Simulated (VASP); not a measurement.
The system is CaHBr.

```xyz
6
Lattice="3.8373 0.0000 0.0000 0.0000 3.8373 0.0000 0.0000 0.0000 8.2788" Properties=species:S:1:pos:R:3 pbc="T T T"
Ca    0.0000    1.9186    1.2980
Ca    1.9186    0.0000    6.9808
H     1.9186    1.9186    0.0000
H     0.0000    0.0000    0.0000
Br    0.0000    1.9186    5.6365
Br    1.9186    0.0000    2.6423
```

The cell comes from a database or a generator and needn't be the stable form of this composition.

```yaml
Program: VASP 6.6.1
Task: relaxation of cell and atoms
Functional: PBE
Dispersion: D3(BJ)
Potentials_or_basis: VASP PAW PBE potentials, release 64 (Ca_sv, H, Br)
Cutoff: 600 eV
k_mesh: 6 × 6 × 4
Occupations: gaussian, width 0.02 eV
Spin: no spin polarisation
```

At the start: pressure -1.2 GPa; volume 20.32 Å³/atom.

How do energy, volume and symmetry change on relaxing?

Over 14 steps the energy falls by 5.0 meV/atom and the volume is 18.97 Å³/atom (-6.6 %); space group P4/nmm (No. 129, to 0.05 Å).

The path:
| step | energy change (eV) | largest force (eV/Å) | pressure (GPa) | volume (Å³) |
| --- | --- | --- | --- | --- |
| 1 | 0.0000 | 0.0565 | -1.16 | 121.90 |
| 2 | -0.0126 | 0.0628 | -0.34 | 119.34 |
| 3 | -0.0138 | 0.0829 | -0.06 | 118.44 |
| 4 | -0.0139 | 0.0880 | 0.01 | 118.22 |
| 5 | -0.0152 | 0.0773 | 0.01 | 118.05 |
| 6 | -0.0182 | 0.0809 | -0.01 | 117.51 |
| 7 | -0.0196 | 0.1963 | -0.02 | 116.43 |
| 8 | -0.0199 | 0.1648 | -0.02 | 116.73 |
| 9 | -0.0211 | 0.1545 | -0.03 | 116.56 |
| 10 | -0.0243 | 0.1250 | -0.05 | 116.06 |
| 11 | -0.0284 | 0.0704 | -0.07 | 115.04 |
| 12 | -0.0284 | 0.0219 | -0.04 | 112.97 |
| 13 | -0.0297 | 0.0226 | -0.06 | 114.00 |
| 14 | -0.0299 | 0.0092 | 0.04 | 113.81 |

Final structure:
```xyz
6
Lattice="3.8325 0.0000 0.0000 0.0000 3.8325 0.0000 0.0000 0.0000 7.7488" Properties=species:S:1:pos:R:3 pbc="T T T"
Ca    3.8325    1.9162    1.2694
Ca    1.9162    0.0000    6.4794
H     1.9162    1.9162    0.0000
H     0.0000    0.0000    0.0000
Br    0.0000    1.9162    5.1793
Br    1.9162    0.0000    2.5695
```

Time and hardware: the PBE+D3(BJ) cell relaxation behind this (6 atoms in its input) needed 16 min (wall time) on one MPI rank of AMD EPYC 9R45 (Zen 5). Launch command: `mpirun -np 1 vasp_std > vasp.out`. The host was shared, so the time is rough.
